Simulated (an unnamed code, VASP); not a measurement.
## TiS2 in two plane-wave programs

Wanted: the spread between two codes on one cell, functional and k mesh. The cell is taken from a series of runs on this material, whose earlier steps may have relaxed, scaled, displaced or heated it; both programs get it as it stands.

Program: the unnamed code. Level of theory: plane waves, with VASP 6.6.1 beside it; PBE with D3(BJ). Results are calculated unless marked as measured.

### 1. The starting structure

Symmetry: P-3m1, No. 164, trigonal system. The conventional cell has a = 3.363 Å, b = 3.363 Å, c = 5.468 Å, α = 90.00°, β = 90.00°, γ = 120.00°. Nearest to S lie 3 Ti at 2.41 Å. Nearest to Ti lie 6 S at 2.41 Å. Farther neighbours and most contacts between anions are not listed.

Structure file:

```
S Ti
1.0
     3.36286    0.00000    0.00000
    -1.68143    2.91232    0.00000
     0.00000    0.00000    5.46791
S Ti
2 1
Direct
  0.33333 0.66667 0.26050
  0.66667 0.33333 0.73950
  0.00000 0.00000 0.00000
```

### 2. VASP: zone-centre phonons, PBE with D3(BJ)

Second derivatives magnify differences that forces hide, and they need a tight electronic threshold.

Lines of VASP's logs that name or quote its potential files are left out.

INCAR

```
SYSTEM = TiS2
PREC = Accurate
ENCUT = 500
EDIFF = 1E-08
NELM = 120
ISMEAR = 1
SIGMA = 0.2
LREAL = .FALSE.
ALGO = Normal
GGA = PE
IVDW = 12
NBANDS = 18
LASPH = .TRUE.
LORBIT = 11
LWAVE = .FALSE.
LCHARG = .FALSE.
ISIF = 2
IBRION = 6
NFREE = 2
POTIM = 0.015
NSW = 1
GGA_COMPAT = .FALSE.
KPAR = 2
```

POSCAR

```
TiS2
1.0
    3.3628550825      0.0000000000      0.0000000000
   -1.6814275413      2.9123179307      0.0000000000
    0.0000000000      0.0000000000      5.4679122956
S Ti
2 1
Direct
    0.3333333332      0.6666666668      0.2605038637
    0.6666666668      0.3333333332      0.7394961363
    0.0000000000      0.0000000000      0.0000000000
```

KPOINTS

```
Automatic mesh
0
Gamma
15 15 8
0 0 0
```

PAW data sets: S and Ti_sv (PBE family, release 64).

The run is started by

```bash
mpirun -np 2 vasp_std
```

Numbers of over 12 decimals in the logs are rounded to 6 here.

Output:

```text
[banner, memory and clock lines left out]
running    2 mpi-ranks, on    1 nodes
 distrk:  each k-point on    1 cores,    2 groups
 distr:  one band on    1 cores,    1 groups

 POSCAR found type information on POSCAR S Ti
 POSCAR found :  2 types and       3 ions
 LDA part: xc-table for (Slater+PW92), standard interpolation
 POSCAR, INCAR and KPOINTS ok, starting setup
 FFT: planning ... GRIDC
 FFT: planning ... GRID_SOFT
 FFT: planning ... GRID
 WAVECAR not read
 entering main loop
       N       E                     dE             d eps       ncg     rms          rms(c)
DAV:   1     0.207498345147E+03    0.20750E+03   -0.11540E+04  6912   0.132E+03
DAV:   2    -0.229678432857E+01   -0.20980E+03   -0.20399E+03  7310   0.348E+02
DAV:   3    -0.226764710361E+02   -0.20380E+02   -0.19753E+02 10024   0.102E+02
DAV:   4    -0.234333623106E+02   -0.75689E+00   -0.75512E+00  9050   0.184E+01
DAV:   5    -0.234574572481E+02   -0.24095E-01   -0.24089E-01 10142   0.312E+00    0.150E+01
DAV:   6    -0.209378023449E+02    0.25197E+01   -0.30527E+01  8372   0.465E+01    0.108E+01
DAV:   7    -0.201278216512E+02    0.80998E+00   -0.16352E+01  8816   0.303E+01    0.613E+00
DAV:   8    -0.199188525357E+02    0.20897E+00   -0.29343E+00  8118   0.141E+01    0.272E+00
DAV:   9    -0.198629164501E+02    0.55936E-01   -0.41787E-01  8500   0.520E+00    0.660E-01
DAV:  10    -0.198633604010E+02   -0.44395E-03   -0.18665E-02  7962   0.113E+00    0.367E-01
DAV:  11    -0.198651407853E+02   -0.17804E-02   -0.11393E-02 10446   0.780E-01    0.365E-01
DAV:  12    -0.198633784671E+02    0.17623E-02   -0.75120E-03  9592   0.622E-01    0.816E-02
DAV:  13    -0.198634119213E+02   -0.33454E-04   -0.17988E-04  7736   0.105E-01    0.561E-02
DAV:  14    -0.198633900032E+02    0.21918E-04   -0.82626E-05  9138   0.610E-02    0.106E-02
DAV:  15    -0.198633902828E+02   -0.27956E-06   -0.25041E-06  7794   0.128E-02    0.872E-03
DAV:  16    -0.198633895097E+02    0.77307E-06   -0.51401E-06  9108   0.148E-02    0.222E-03
DAV:  17    -0.198633895921E+02   -0.82427E-07   -0.31728E-07  7992   0.487E-03    0.139E-03
DAV:  18    -0.198633895895E+02    0.26107E-08   -0.17308E-08  5548   0.127E-03
   1 F= -.21103879E+02 E0= -.21104681E+02  d E =0.240435E-02
[... from here on, the cycles between the ionic steps are left out ...]
   2 F= -.21103400E+02 E0= -.21104201E+02  d E =0.240324E-02
   3 F= -.21103400E+02 E0= -.21104201E+02  d E =0.240325E-02
   4 F= -.21102726E+02 E0= -.21103514E+02  d E =0.236306E-02
   5 F= -.21102630E+02 E0= -.21103440E+02  d E =0.242903E-02
   6 F= -.21103549E+02 E0= -.21104350E+02  d E =0.240312E-02
   7 F= -.21103549E+02 E0= -.21104350E+02  d E =0.240312E-02
   8 F= -.21102211E+02 E0= -.21103011E+02  d E =0.239822E-02
 Finite differences progress:
  Degree of freedom:   4/  4
  Displacement:        1/  2
  Total:               7/  8
 bond charge predicted
       N       E                     dE             d eps       ncg     rms          rms(c)
DAV:   1    -0.198338385984E+02    0.27881E-01   -0.24615E+00  8834   0.367E+01    0.437E-01
DAV:   2    -0.198613890339E+02   -0.27550E-01   -0.30544E-01  6922   0.465E+00    0.219E-01
DAV:   3    -0.198617398628E+02   -0.35083E-03   -0.61071E-03  9066   0.704E-01    0.130E-01
DAV:   4    -0.198617195848E+02    0.20278E-04   -0.14020E-03  8810   0.304E-01    0.834E-02
DAV:   5    -0.198617136131E+02    0.59717E-05   -0.31171E-04  8736   0.150E-01    0.319E-02
DAV:   6    -0.198617193177E+02   -0.57046E-05   -0.21506E-05  8418   0.404E-02    0.216E-02
DAV:   7    -0.198617197349E+02   -0.41722E-06   -0.28045E-06  8140   0.135E-02    0.788E-03
DAV:   8    -0.198617198656E+02   -0.13070E-06   -0.94279E-07  8296   0.755E-03    0.182E-03
DAV:   9    -0.198617198524E+02    0.13199E-07   -0.15304E-07  8070   0.307E-03    0.196E-03
DAV:  10    -0.198617198513E+02    0.10796E-08   -0.83017E-09  4408   0.640E-04
   9 F= -.21102211E+02 E0= -.21103011E+02  d E =0.239821E-02
 Finite differences progress:
  Degree of freedom:   4/  4
  Displacement:        2/  2
  Total:               8/  8
```

OUTCAR, selected parts (step 2):

```text
ion  position               nearest neighbor table
   1  0.333  0.667  0.261-   3 2.41   3 2.41   3 2.41
   2  0.667  0.333  0.739-   3 2.41   3 2.41   3 2.41
   3  0.000  0.000  0.000-   1 2.41   2 2.41   2 2.41   1 2.41   2 2.41   1 2.41

  LATTYP: Found a hexagonal cell.
 ALAT       =     3.3628550825
 C/A-ratio  =     1.6259732166

 Subroutine GETGRP returns: Found 12 space group operations
 (whereof 12 operations were pure point group operations)

The static configuration has the point symmetry D_3d.

 Found    192 irreducible k-points:

   k-points           NKPTS =    192   k-points in BZ     NKDIM =    192   number of bands    NBANDS=     18

   dimension x,y,z NGX =    28 NGY =   28 NGZ =   40
   dimension x,y,z NGXF=    56 NGYF=   56 NGZF=   80

   ENCUT  =  500.0 eV  36.75 Ry    6.06 a.u.   6.13  6.13  9.97*2*pi/ulx,y,z

   NELECT =      24.0000    total number of electrons

 k-points in reciprocal lattice and weights: Automatic mesh
   0.00000000  0.00000000  0.00000000       0.001
   0.06666667  0.00000000  0.00000000       0.003
   0.13333333  0.00000000  0.00000000       0.003
   0.20000000  0.00000000  0.00000000       0.003
   0.26666667  0.00000000  0.00000000       0.003
   0.33333333  0.00000000  0.00000000       0.003
   0.40000000  0.00000000  0.00000000       0.003
   0.46666667  0.00000000  0.00000000       0.003
   0.06666667  0.06666667  0.00000000       0.003
[...]
0.33333333  0.26666667  0.50000000       0.007
   0.33333333  0.33333333  0.50000000       0.001

 Edisp (eV)   -1.24049

 average (electrostatic) potential at core
       1 -84.9696       2 -85.0206       3 -75.4001

 E-fermi :   6.2549

 k-point     1 :       0.0000    0.0000    0.0000
  band No.  band energies     occupation
    ...
      5      -7.8160      2.00000
      6      -5.8424      2.00000
      7       0.5170      2.00000
      8       3.4423      2.00000
      9       3.4423      2.00000
     10       6.4080      0.03864
     11       6.4080      0.03864
     12       6.4922     -0.07045
     13       6.7885     -0.00106
     14       6.7885     -0.00106
    ...

 k-point     2 :       0.0667    0.0000    0.0000
  band No.  band energies     occupation
    ...
      7       0.5861      2.00000
      8       3.3430      2.00000
      9       3.4618      2.00000
     10       5.8675      2.01951
     11       6.0788      2.01578
     12       6.4558     -0.05122
     13       6.9259     -0.00002
     14       7.0898     -0.00000
     15       7.2715     -0.00000
     16       9.6058     -0.00000
    ...

 k-point     3 :       0.1333    0.0000    0.0000
  band No.  band energies     occupation
    ...
      8       3.0939      2.00000
      9       3.5135      2.00000
     10       4.9558      2.00000
     11       5.6351      2.00011
     12       6.2626      0.93478
     13       6.8866     -0.00008
     14       7.4391     -0.00000
     15       7.5213     -0.00000
     16       9.5507     -0.00000
     17       9.6802     -0.00000
    ...

 Edisp (eV)   -1.24049

  Total      -0.02806    -0.02806     0.20113     0.00000     0.00000     0.00000
  in kB      -0.83946    -0.83946     6.01767     0.00000     0.00000     0.00000
  external pressure =        1.45 kB  Pullay stress =        0.00 kB

  energy-cutoff  :      500.00
  volume of cell :       53.55
      direct lattice vectors                 reciprocal lattice vectors
     3.362855082  0.000000000  0.000000000     0.297366367  0.171684552  0.000000000
    -1.681427541  2.912317931  0.000000000     0.000000000  0.343369105  0.000000000
     0.000000000  0.000000000  5.467912296     0.000000000  0.000000000  0.182885157

 POSITION                                       TOTAL-FORCE (eV/Angst)
 -----------------------------------------------------------------------------------
     -0.00000      1.94155      1.42441        -0.000000      0.000000     -0.107322
      1.68143      0.97077      4.04350         0.000000      0.000000     -0.114866
      0.00000      0.00000     -0.01500        -0.000000     -0.000000      0.222187
 -----------------------------------------------------------------------------------
    total drift:                                0.000001     -0.000000      0.000513

  FREE ENERGIE OF THE ION-ELECTRON SYSTEM (eV)
  ---------------------------------------------------
  free  energy   TOTEN  =       -21.1022113453 eV

  energy  without entropy=      -21.1046095593  energy(sigma->0) =      -21.10301075

 Eigenvectors and eigenvalues of the dynamical matrix
 ----------------------------------------------------

   1 f  =   11.487435 THz    72.177685 2PiTHz  383.179597 cm-1    47.508194 meV
             X         Y         Z           dx          dy          dz
     -0.000000  1.941545  1.424412     0.000000    0.000000   -0.462095
      1.681428  0.970773  4.043500     0.000000    0.000000   -0.462095
      0.000000  0.000000  0.000000    -0.000000   -0.000000    0.756926

   2 f  =   10.314542 THz    64.808182 2PiTHz  344.056103 cm-1    42.657501 meV
             X         Y         Z           dx          dy          dz
     -0.000000  1.941545  1.424412    -0.000000   -0.000000    0.707107
      1.681428  0.970773  4.043500     0.000000   -0.000000   -0.707107
      0.000000  0.000000  0.000000    -0.000000   -0.000000   -0.000000

   3 f  =    7.327962 THz    46.042944 2PiTHz  244.434508 cm-1    30.306003 meV
             X         Y         Z           dx          dy          dz
     -0.000000  1.941545  1.424412     0.451526   -0.544173    0.000000
      1.681428  0.970773  4.043500    -0.451526    0.544173   -0.000000
      0.000000  0.000000  0.000000    -0.000000    0.000000    0.000000

   4 f  =    7.327962 THz    46.042944 2PiTHz  244.434508 cm-1    30.306003 meV
             X         Y         Z           dx          dy          dz
     -0.000000  1.941545  1.424412    -0.544173   -0.451526   -0.000000
      1.681428  0.970773  4.043500     0.544173    0.451526    0.000000
      0.000000  0.000000  0.000000    -0.000000   -0.000000   -0.000000

   5 f  =    5.114165 THz    32.133247 2PiTHz  170.590187 cm-1    21.150478 meV
             X         Y         Z           dx          dy          dz
     -0.000000  1.941545  1.424412     0.295148   -0.355696    0.000000
      1.681428  0.970773  4.043500     0.295148   -0.355696    0.000000
      0.000000  0.000000  0.000000    -0.483263    0.582403    0.000000

   6 f  =    5.114165 THz    32.133247 2PiTHz  170.590187 cm-1    21.150478 meV
             X         Y         Z           dx          dy          dz
     -0.000000  1.941545  1.424412    -0.355696   -0.295148    0.000000
      1.681428  0.970773  4.043500    -0.355696   -0.295148    0.000000
      0.000000  0.000000  0.000000     0.582403    0.483263    0.000000

   7 f/i=    0.000983 THz     0.006174 2PiTHz    0.032775 cm-1     0.004064 meV
             X         Y         Z           dx          dy          dz
     -0.000000  1.941545  1.424412    -0.527760    0.088530    0.000000
      1.681428  0.970773  4.043500    -0.527760    0.088530    0.000000
      0.000000  0.000000  0.000000    -0.644648    0.108137    0.000000

   8 f/i=    0.000983 THz     0.006174 2PiTHz    0.032775 cm-1     0.004064 meV
             X         Y         Z           dx          dy          dz
     -0.000000  1.941545  1.424412    -0.088530   -0.527760   -0.000000
      1.681428  0.970773  4.043500    -0.088530   -0.527760   -0.000000
      0.000000  0.000000  0.000000    -0.108137   -0.644648   -0.000000

   9 f/i=    0.004545 THz     0.028557 2PiTHz    0.151604 cm-1     0.018797 meV
             X         Y         Z           dx          dy          dz
     -0.000000  1.941545  1.424412    -0.000000    0.000000   -0.535228
      1.681428  0.970773  4.043500    -0.000000    0.000000   -0.535228
      0.000000  0.000000  0.000000    -0.000000    0.000000   -0.653500

 ELASTIC MODULI CONTR FROM IONIC RELAXATION (kBar)
 Direction    XX          YY          ZZ          XY          YZ          ZX
 --------------------------------------------------------------------------------
 XX        -396.8517   -276.6854   -609.0347      0.0000    205.1226     -0.0000
 YY        -276.6854   -396.8517   -609.0347      0.0000   -205.1226      0.0000
 ZZ        -609.0347   -609.0347  -1101.4189      0.0000     -0.0000      0.0000
 XY           0.0000      0.0000      0.0000    -60.0832      0.0000    205.1225
 YZ         205.1226   -205.1226     -0.0000      0.0000   -700.2842      0.0000
 ZX          -0.0000      0.0000      0.0000    205.1225      0.0000   -700.2834
 --------------------------------------------------------------------------------

 total charge
# of ion       s       p       d       tot
------------------------------------------
    1        1.358   2.379   0.000   3.737
    2        1.358   2.379   0.000   3.737
    3        2.192   6.201   1.833  10.226
--------------------------------------------------
tot          4.907  10.959   1.833  17.700

[... 3 further parts left out ...]
```

This run has no spin polarisation, so a moment on Ti, if there is one, isn't seen. The last energy, forces, stress and levels in OUTCAR belong to the last displaced cell, not to the cell of POSCAR.

Levels, forces or a CONTCAR printed for this step are those of its last displaced cell, not of the structure at rest.

(Continued in part 2 of 2.)

[Lines on the potential files, build, host, timing and source positions are cut from VASP's logs without a mark.]

[Logs are printed without paths, hosts, clocks, repeated set-up lines and the standing remarks that a program may print on its own settings, such as how far it seeks lower states.]

[Hosts, paths, dates, database ids (printed as entryN), source tags and the programs' standing remarks are cut or masked in the printed files.]

[VASP runs that did not converge can be left out without a line of their own.]
